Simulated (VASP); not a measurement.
# Si (I4/mmm) in VASP: a series of runs

The runs below take Si through single point, with PBE+D3(BJ).

All numbers are computed with VASP 6.6.1; they aren't measurements. Logs are shortened: lines on timing, memory, paths and dates and some standing lists are left out, and cuts for length are marked.

## 1. The cell of the first run

Symmetry: I4/mmm, No. 139, tetragonal system. Conventional cell: a = 3.298 Å, b = 3.298 Å, c = 2.570 Å, α = 90.00°, β = 90.00°, γ = 90.00°. Within 3.4 Å of Si (site symmetry 4/mmm) lie 14 Si at 2.57 to 3.30 Å.

## 2. Single point, PBE+D3(BJ)

The input, INCAR:

```
PREC = Accurate ; ENCUT = 520
EDIFF = 1E-6 ; ISMEAR = 0
SIGMA = 0.15 ; LREAL = False
LASPH = True ; NELM = 60
ALGO = Normal ; ISIF = 2
LWAVE = False ; LCHARG = False
GGA = PE ; IVDW = 12
NBANDS = 8
```

The input, KPOINTS:

```
regular mesh
0
Gamma
  26 26 26
```

The input, POSCAR:

```
Si
1.0
   -1.6492042056      1.6492042056      1.2848820558
    1.6492042056     -1.6492042056      1.2848820558
    1.6492042056      1.6492042056     -1.2848820558
Si
1
Direct
    0.0000000000      0.0000000000      0.0000000000
```

Potentials or basis: VASP PAW PBE potentials, release 64 (Si).

The run is started by

```bash
$ cat potpaw_PBE.64/Si/POTCAR > POTCAR
$ mpirun -np 1 vasp_std > vasp.out
```

OUTCAR:

```text
PREC = Accurate
   ENCUT = 520
   EDIFF = 1E-6
   ISMEAR = 0
   LREAL = False
   LASPH = True
   NELM = 60
   ISIF = 2
   GGA = PE
   IVDW = 12
 IVDW          = 12

 ion  position               nearest neighbor table
   1  0.000  0.000  0.000-

  LATTYP: Found a body centered tetragonal cell.
 ALAT       =     3.2984084112
 C/A-ratio  =     0.7790921533

  Lattice vectors:

 A1 = (  -1.6492042056,   1.6492042056,   1.2848820558)
 A2 = (   1.6492042056,  -1.6492042056,   1.2848820558)
 A3 = (   1.6492042056,   1.6492042056,  -1.2848820558)

Analysis of symmetry for initial positions (statically):
=====================================================================
 Subroutine PRICEL returns:
 Original cell was already a primitive cell.

 Routine SETGRP: Setting up the symmetry group for a
 body centered tetragonal supercell.

 Subroutine GETGRP returns: Found 16 space group operations
 (whereof 16 operations were pure point group operations)
 out of a pool of 16 trial point group operations.

The static configuration has the point symmetry D_4h.

Analysis of symmetry for dynamics (positions and initial velocities):
=====================================================================
 Subroutine PRICEL returns:
 Original cell was already a primitive cell.

 Routine SETGRP: Setting up the symmetry group for a
 body centered tetragonal supercell.

 Subroutine GETGRP returns: Found 16 space group operations
 (whereof 16 operations were pure point group operations)
 out of a pool of 16 trial point group operations.

The dynamic configuration has the point symmetry D_4h.

 Subroutine INISYM returns: Found 16 space group operations
 (whereof 16 operations are pure point group operations),
 and found     1 'primitive' translations

----------------------------------------------------------------------------------------

                                     Primitive cell

  volume of cell :      13.9789

  direct lattice vectors                    reciprocal lattice vectors
    -1.649204206  1.649204206  1.284882056     0.000000000  0.303176525  0.389140776
     1.649204206 -1.649204206  1.284882056     0.303176525  0.000000000  0.389140776
     1.649204206  1.649204206 -1.284882056     0.303176525  0.303176525  0.000000000

  length of vectors
     2.662831373  2.662831373  2.662831373     0.493301681  0.493301681  0.428756353

  position of ions in fractional coordinates (direct lattice)
     0.000000000  0.000000000  0.000000000

  ion indices of the primitive-cell ions
   primitive index   ion index
                 1           1

----------------------------------------------------------------------------------------

 KPOINTS: regular mesh

Automatic generation of k-mesh.
 Grid dimensions read from file:
 generate k-points for:   26   26   26

 Generating k-lattice:

  Cartesian coordinates                     Fractional coordinates (reciprocal lattice)
     0.000000000  0.011660636  0.014966953     0.038461538  0.000000000 -0.000000000
     0.011660636  0.000000000  0.014966953     0.000000000  0.038461538 -0.000000000
     0.011660636  0.011660636  0.000000000     0.000000000  0.000000000  0.038461538

  Length of vectors
     0.018973142  0.018973142  0.016490629

  Shift w.r.t. Gamma in fractional coordinates (k-lattice)
     0.000000000  0.000000000  0.000000000

 Subroutine IBZKPT returns following result:
 ===========================================

 Found   1330 irreducible k-points:

 Following reciprocal coordinates:
            Coordinates               Weight
  0.000000  0.000000  0.000000      1.000000
  0.038462  0.000000  0.000000      8.000000
  0.076923  0.000000  0.000000      8.000000
  0.115385  0.000000 -0.000000      8.000000
  0.153846  0.000000  0.000000      8.000000
  0.192308 -0.000000  0.000000      8.000000
[... 16 lines left out ...]
  0.346154  0.038462 -0.000000     16.000000
  0.384615  0.038462  0.000000     16.000000
 [... further k-points ...]
   k-points           NKPTS =   1330   k-points in BZ     NKDIM =   1330   number of bands    NBANDS=      8
   number of dos      NEDOS =    301   number of ions     NIONS =      1
   total plane-waves  NPLWV =   8000
   dimension x,y,z NGX =    20 NGY =   20 NGZ =   20
   dimension x,y,z NGXF=    40 NGYF=   40 NGZF=   40
   ions per type =               1
   NGX,Y,Z   is equivalent  to a cutoff of  12.49, 12.49, 12.49 a.u.
   NGXF,Y,Z  is equivalent  to a cutoff of  24.97, 24.97, 24.97 a.u.
 SYSTEM =  unknown system
   PREC   = accura    normal or accurate (medium, high low for compatibility)
   ISTART =      0    job   : 0-new  1-cont  2-samecut
   ICHARG =      2    charge: 1-file 2-atom 10-const
   ISPIN  =      1    spin polarized calculation?
   LNONCOLLINEAR =      F non collinear calculations
   LSORBIT =      F    spin-orbit coupling
   LASPH  =      T    aspherical Exc in radial PAW
   ENCUT  =  520.0 eV  38.22 Ry    6.18 a.u.   4.95  4.95  4.95*2*pi/ulx,y,z
   NELM   =     60;   NELMIN=  2; NELMDL= -5     # of ELM steps
   EDIFF  = 0.1E-05   stopping-criterion for ELM
   LREAL  =      F    real-space projection
   EDIFFG = 0.1E-04   stopping-criterion for IOM
   NSW    =      0    number of steps for IOM
   IBRION =     -1    ionic relax: 0-MD 1-quasi-New 2-CG
   NFREE  =      0    steps in history (QN), initial steepest desc. (CG)
   ISIF   =      2    stress and relaxation
   ISYM   =      2    0-nonsym 1-usesym 2-fastsym
   POTIM  = 0.5000    time-step for ionic-motion
   TEBEG  =    0.0;   TEEND  =   0.0 temperature during run
   PSTRESS=    0.0 pullay stress
   NELECT =       4.0000    total number of electrons
   NUPDOWN=      -1.0000    fix difference up-down
   EMIN   =  10.00;   EMAX   =-10.00  energy-range for DOS
   EFERMI =   0.00;   METHOD = LEGACY
   ISMEAR =     0;   SIGMA  =   0.15  broadening in eV -4-tet -1-fermi 0-gaus
   EFERMI_NEDOS =   21; number of points for ismear=-14 and -15
   IALGO  =     38    algorithm
   IMIX   =      4    mixing-type and parameters
     AMIX     =   0.40;   BMIX     =  1.00
     AMIX_MAG =   1.60;   BMIX_MAG =  1.00
  volume/ion in A,a.u.               =      13.98        94.33
  Fermi-wavevector in a.u.,A,eV,Ry     =   1.078791  2.038620 15.834335  1.163791
  Thomas-Fermi vector in A             =   2.214739
   LORBIT       =      0    0 simple, 1 ext, 2 COOP (PROOUT), +10 PAW based schemes
   GGA     = PE    functional components
   LHFCALC =     F    Hartree Fock is set to
   AEXX    =    0.0000 exact exchange contribution
   IVDW    =    12    specifies the selected vdW correction
   LEPSILON=     F    determine dielectric tensor
   LRPA    =     F    only Hartree local field effects (RPA)
 non-spin polarized calculation
 Gauss-broadening in eV      SIGMA  =   0.15
  energy-cutoff  :      520.00
  volume of cell :       13.98
 maximum number of plane-waves:       396
   NGX =  9   NGY =  9   NGZ =  9

 number of electron       4.0000000 magnetization

 Free energy of the ion-electron system (eV)
  ---------------------------------------------------
  ext. energy  EPLUGINS =         0.00000000
  ---------------------------------------------------
  free energy    TOTEN  =        -4.93465510 eV

  energy without entropy =       -4.93022498  energy(sigma->0) =       -4.93244004

 E-fermi :  10.5569     XC(G=0): -11.3173

 val. band max:       10.5531396711   @ k =  -0.1923  -0.4231   0.0769
 cond. band min:      10.5574557493   @ k =   0.1923   0.1923   0.1538
 fundamental gap:      0.0043160783
 Fermi energy:        10.5569237099

 k-point     1 :       0.0000    0.0000    0.0000
  band No.  band energies     occupation
      1      -4.1849      2.00000
      2      19.6175      0.00000
      3      20.1949      0.00000
      4      20.1949      0.00000
      5      22.9239      0.00000
      6      25.1483      0.00000
      7      26.5536      0.00000
      8      26.5536      0.00000

 k-point     2 :       0.0385    0.0000    0.0000
  band No.  band energies     occupation
      1      -4.1326      2.00000
      2      19.0086      0.00000
      3      20.0316      0.00000
      4      20.8650      0.00000
      5      22.8274      0.00000
      6      25.0794      0.00000
      7      26.1872      0.00000
      8      26.3505      0.00000

 k-point     3 :       0.0769    0.0000    0.0000
  band No.  band energies     occupation
      1      -3.9757      2.00000
      2      18.2583      0.00000
      3      19.6383      0.00000
      4      21.7582      0.00000
      5      22.1762      0.00000
      6      25.1202      0.00000
      7      25.4079      0.00000
      8      26.0244      0.00000

 k-point     4 :       0.1154    0.0000   -0.0000
  band No.  band energies     occupation
      1      -3.7146      2.00000
      2      17.5794      0.00000
      3      19.1602      0.00000
      4      20.8455      0.00000
      5      22.4127      0.00000
      6      24.8106      0.00000
      7      24.9647      0.00000
      8      26.2619      0.00000

 k-point     5 :       0.1538    0.0000    0.0000
  band No.  band energies     occupation
      1      -3.3496      2.00000
      2      16.9860      0.00000
      3      18.6727      0.00000
      4      19.1905      0.00000
      5      22.2047      0.00000
      6      24.3853      0.00000
      7      25.1566      0.00000
      8      27.1172      0.00000
[... 177 lines left out ...]
 k-point    22 :       0.3077    0.0385    0.0000
  band No.  band energies     occupation
      1      -0.3005      2.00000
      2      11.0293      0.00001
      3      15.6316      0.00000
      4      17.0582      0.00000
      5      18.5220      0.00000
      6      21.0715      0.00000
      7      27.2791      0.00000
      8      30.7721      0.00000

 k-point    23 :       0.3462    0.0385   -0.0000
  band No.  band energies     occupation
      1       0.6326      2.00000
      2       9.4062      2.00000
      3      15.5082      0.00000
      4      16.5641      0.00000
      5      18.2126      0.00000
      6      20.6102      0.00000
      7      27.4686      0.00000
      8      32.3665      0.00000

 k-point    24 :       0.3846    0.0385    0.0000
  band No.  band energies     occupation
      1       1.6613      2.00000
      2       7.8613      2.00000
      3      15.4057      0.00000
      4      16.1747      0.00000
      5      17.9922      0.00000
      6      20.2816      0.00000
      7      27.7423      0.00000
      8      33.3591      0.00000

 [... further k-points ...]

------------------------ aborting loop because EDIFF is reached ----------------------------------------

 Edisp (eV)   -0.44478

 E8    (eV) :    -0.1821

  FORCE on cell =-STRESS in cart. coord.  units (eV):
  Direction    XX          YY          ZZ          XY          YZ          ZX
  --------------------------------------------------------------------------------------
  -------------------------------------------------------------------------------------
  Total      -0.19649    -0.19649    -0.00339     0.00000    -0.00000    -0.00000
  in kB     -22.52041   -22.52041    -0.38906     0.00000    -0.00000    -0.00000
  external pressure =      -15.14 kB  Pullay stress =        0.00 kB

 VOLUME and BASIS-vectors are now :
 -----------------------------------------------------------------------------
  energy-cutoff  :      520.00
  volume of cell :       13.98
      direct lattice vectors                 reciprocal lattice vectors
    -1.649204206  1.649204206  1.284882056     0.000000000  0.303176525  0.389140776
     1.649204206 -1.649204206  1.284882056     0.303176525  0.000000000  0.389140776
     1.649204206  1.649204206 -1.284882056     0.303176525  0.303176525  0.000000000

 POSITION                                       TOTAL-FORCE (eV/Angst)
 -----------------------------------------------------------------------------------
      0.00000      0.00000      0.00000         0.000000      0.000000      0.000000
 -----------------------------------------------------------------------------------
    total drift:                                0.000000      0.000000      0.000000

  FREE ENERGIE OF THE ION-ELECTRON SYSTEM (eV)
  ---------------------------------------------------
  free  energy   TOTEN  =        -5.3794316151 eV

  energy  without entropy=       -5.3750014935  energy(sigma->0) =       -5.37721655
```

Run time: 1.8 min. Hardware: 1 thread of Intel Xeon 8259CL, shared host; peak memory 0.24 GiB.

Results:

```yaml
Free_energy: -5.3794 eV
Pressure: -1.5 GPa
Band_gap_on_the_k_mesh: zero (band 2 reaches 20.11 eV, above the bottom of band 3 at 7.08 eV)
Dispersion_energy_per_atom: -0.445 eV
```

Stress tensor (GPa, compression positive):
```
-2.25  0.00  0.00
 0.00 -2.25  0.00
 0.00  0.00 -0.04
```

Caveat: pairwise dispersion overbinds metals, which lowers pressure and volume.

## 3. Single point, PBE+D3(BJ)

The input, INCAR:

```
SYSTEM = Si
PREC = Accurate
ENCUT = 520
EDIFF = 1E-7
ISMEAR = 0
SIGMA = 0.15
LREAL = .FALSE.
LASPH = .TRUE.
NELM = 100
ALGO = Normal
ISIF = 2
LWAVE = .FALSE.
LCHARG = .TRUE.
GGA = PE
IVDW = 12
LELF = .TRUE.
LVHAR = .TRUE.
NBANDS = 8
```

The input, KPOINTS:

```
Automatic mesh
0
G
  26 26 26
  0 0 0
```

The input, POSCAR:

```
Si
1.0
   -1.6006697772      1.6006697772      1.3639820068
    1.6006697772     -1.6006697772      1.3639820068
    1.6006697772      1.6006697772     -1.3639820068
Si
1
Direct
    0.0000000000      0.0000000000      0.0000000000
```

Potentials or basis: VASP PAW PBE potentials, release 64 (Si).

The run is started by

```bash
$ cat potpaw_PBE.64/Si/POTCAR > POTCAR
$ mpirun -np 1 vasp_std > vasp.out
```

It took 2.4 min on 1 thread of Intel Xeon 8259CL, shared host; peak memory 0.23 GiB.

The run converged. Its results:

* Free energy: -5.3743 eV
* Pressure: -1.8 GPa
* Band gap on the k mesh: zero (band 2 reaches 20.94 eV, above the bottom of band 3 at 6.66 eV)
* Dispersion energy per atom: -0.444 eV

Stress tensor (GPa, compression positive):
```
-0.69  0.00  0.00
 0.00 -0.69  0.00
 0.00  0.00 -3.88
```

Levels at points of the mesh, in eV from the Fermi level:
```csv
k point,band 1,band 2,band 3,band 4,band 5,band 6
"(0.00, 0.00, 0.00)",-14.70,10.28,10.80,10.80,13.33,13.85
"(0.50, 0.00, 0.00)",-6.53,-6.32,4.98,6.58,7.01,9.50
"(0.50, 0.50, 0.00)",-8.17,-7.26,8.16,10.46,11.15,11.56
"(0.50, 0.50, 0.50)",-1.98,-1.98,-0.67,1.41,2.97,5.46
```

Caveat: pairwise dispersion overbinds metals, which lowers pressure and volume.

## 4. Single point, PBE+D3(BJ)

The input, INCAR:

```
SYSTEM = Si
  PREC = Accurate
  ENCUT = 520
  EDIFF = 1E-7
  ISMEAR = 0
  SIGMA = 0.15
  LREAL = .FALSE.
  LASPH = .TRUE.
  NELM = 100
  ALGO = Normal
  ISIF = 2
  LWAVE = .FALSE.
  LCHARG = .FALSE.
  GGA = PE
  IVDW = 12
  NBANDS = 8
```

The input, KPOINTS:

```
regular mesh
0
G
  26 26 26
  0 0 0
```

The input, POSCAR:

```
Si
1.0
   -1.7525409815      1.7525409815      1.1378257724
    1.7525409815     -1.7525409815      1.1378257724
    1.7525409815      1.7525409815     -1.1378257724
Si
1
Direct
    0.0000000000      0.0000000000      0.0000000000
```

Potentials or basis: VASP PAW PBE potentials, release 64 (Si).

The run is started by

```bash
$ cat potpaw_PBE.64/Si/POTCAR > POTCAR
$ mpirun -np 1 vasp_std > vasp.out
```

OUTCAR:

```text
SYSTEM = Si
   PREC = Accurate
   ENCUT = 520
   EDIFF = 1E-7
   ISMEAR = 0
   LREAL = .FALSE.
   LASPH = .TRUE.
   NELM = 100
   ISIF = 2
   GGA = PE
   IVDW = 12
 IVDW          = 12

 ion  position               nearest neighbor table
   1  0.000  0.000  0.000-

  LATTYP: Found a body centered tetragonal cell.
 ALAT       =     3.5050819630
 C/A-ratio  =     0.6492434610

  Lattice vectors:

 A1 = (  -1.7525409815,   1.7525409815,   1.1378257724)
 A2 = (   1.7525409815,  -1.7525409815,   1.1378257724)
[... 446 lines left out ...]

------------------------ aborting loop because EDIFF is reached ----------------------------------------

 Edisp (eV)   -0.44738

 E8    (eV) :    -0.1840

  FORCE on cell =-STRESS in cart. coord.  units (eV):
  Direction    XX          YY          ZZ          XY          YZ          ZX
  --------------------------------------------------------------------------------------
  -------------------------------------------------------------------------------------
  Total      -0.41548    -0.41548     2.52267     0.00000    -0.00000     0.00000
  in kB     -47.61996   -47.61996   289.13363     0.00000    -0.00000     0.00000
  external pressure =       64.63 kB  Pullay stress =        0.00 kB

 VOLUME and BASIS-vectors are now :
 -----------------------------------------------------------------------------
  energy-cutoff  :      520.00
  volume of cell :       13.98
      direct lattice vectors                 reciprocal lattice vectors
    -1.752540981  1.752540981  1.137825772     0.000000000  0.285300033  0.439434588
     1.752540981 -1.752540981  1.137825772     0.285300033  0.000000000  0.439434588
     1.752540981  1.752540981 -1.137825772     0.285300033  0.285300033  0.000000000

 POSITION                                       TOTAL-FORCE (eV/Angst)
 -----------------------------------------------------------------------------------
      0.00000      0.00000      0.00000        -0.000000      0.000000      0.000000
 -----------------------------------------------------------------------------------
    total drift:                                0.000000      0.000000     -0.000000

  FREE ENERGIE OF THE ION-ELECTRON SYSTEM (eV)
  ---------------------------------------------------
  free  energy   TOTEN  =        -5.2235291799 eV

  energy  without entropy=       -5.2188093344  energy(sigma->0) =       -5.22116926
```

It took 2.3 min on 1 thread of Intel Xeon 8259CL, shared host; peak memory 0.24 GiB.

Results:

- Free energy: -5.2235 eV
- Pressure: 6.5 GPa
- Band gap on the k mesh: zero (band 2 reaches 18.38 eV, above the bottom of band 3 at 6.54 eV)
- Dispersion energy per atom: -0.447 eV

Levels at points of the mesh, in eV from the Fermi level:
| k point | band 1 | band 2 | band 3 | band 4 | band 5 | band 6 | band 7 |
| --- | --- | --- | --- | --- | --- | --- | --- |
| (0.00, 0.00, 0.00) | -14.83 | 6.93 | 6.93 | 6.94 | 9.56 | 18.56 | 20.17 |
| (0.50, 0.00, 0.00) | -5.95 | -4.35 | 4.94 | 5.48 | 5.64 | 9.01 | 16.85 |
| (0.50, 0.50, 0.00) | -10.07 | -7.83 | 10.30 | 10.97 | 14.09 | 14.95 | 17.59 |
| (0.50, 0.50, 0.50) | -4.81 | -3.96 | -3.96 | 0.41 | 11.31 | 12.32 | 27.60 |

Caveat: pairwise dispersion overbinds metals, which lowers pressure and volume.

## 5. The runs side by side

```tsv
cell	gap on the mesh (eV)	pressure (GPa)
a = 2.663 Å, angles 103.5, 103.5, 122.3°, 1 atom	none	-1.5
a = 2.643 Å, angles 105.4, 105.4, 117.9°, 1 atom	none	-1.8
a = 2.727 Å, angles 100.0, 100.0, 130.7°, 1 atom	none	6.5
```

Alike in all rows: task single point; level PBE+D3(BJ); potentials or basis VASP PAW PBE potentials, release 64 (Si); no spin polarisation; k mesh 26 × 26 × 26; cutoff (eV) 520; smearing gaussian 0.15 eV.

Caveats: pairwise dispersion overbinds metals, which lowers pressure and volume.

Absolute energies hang on the potentials; compare differences alone.
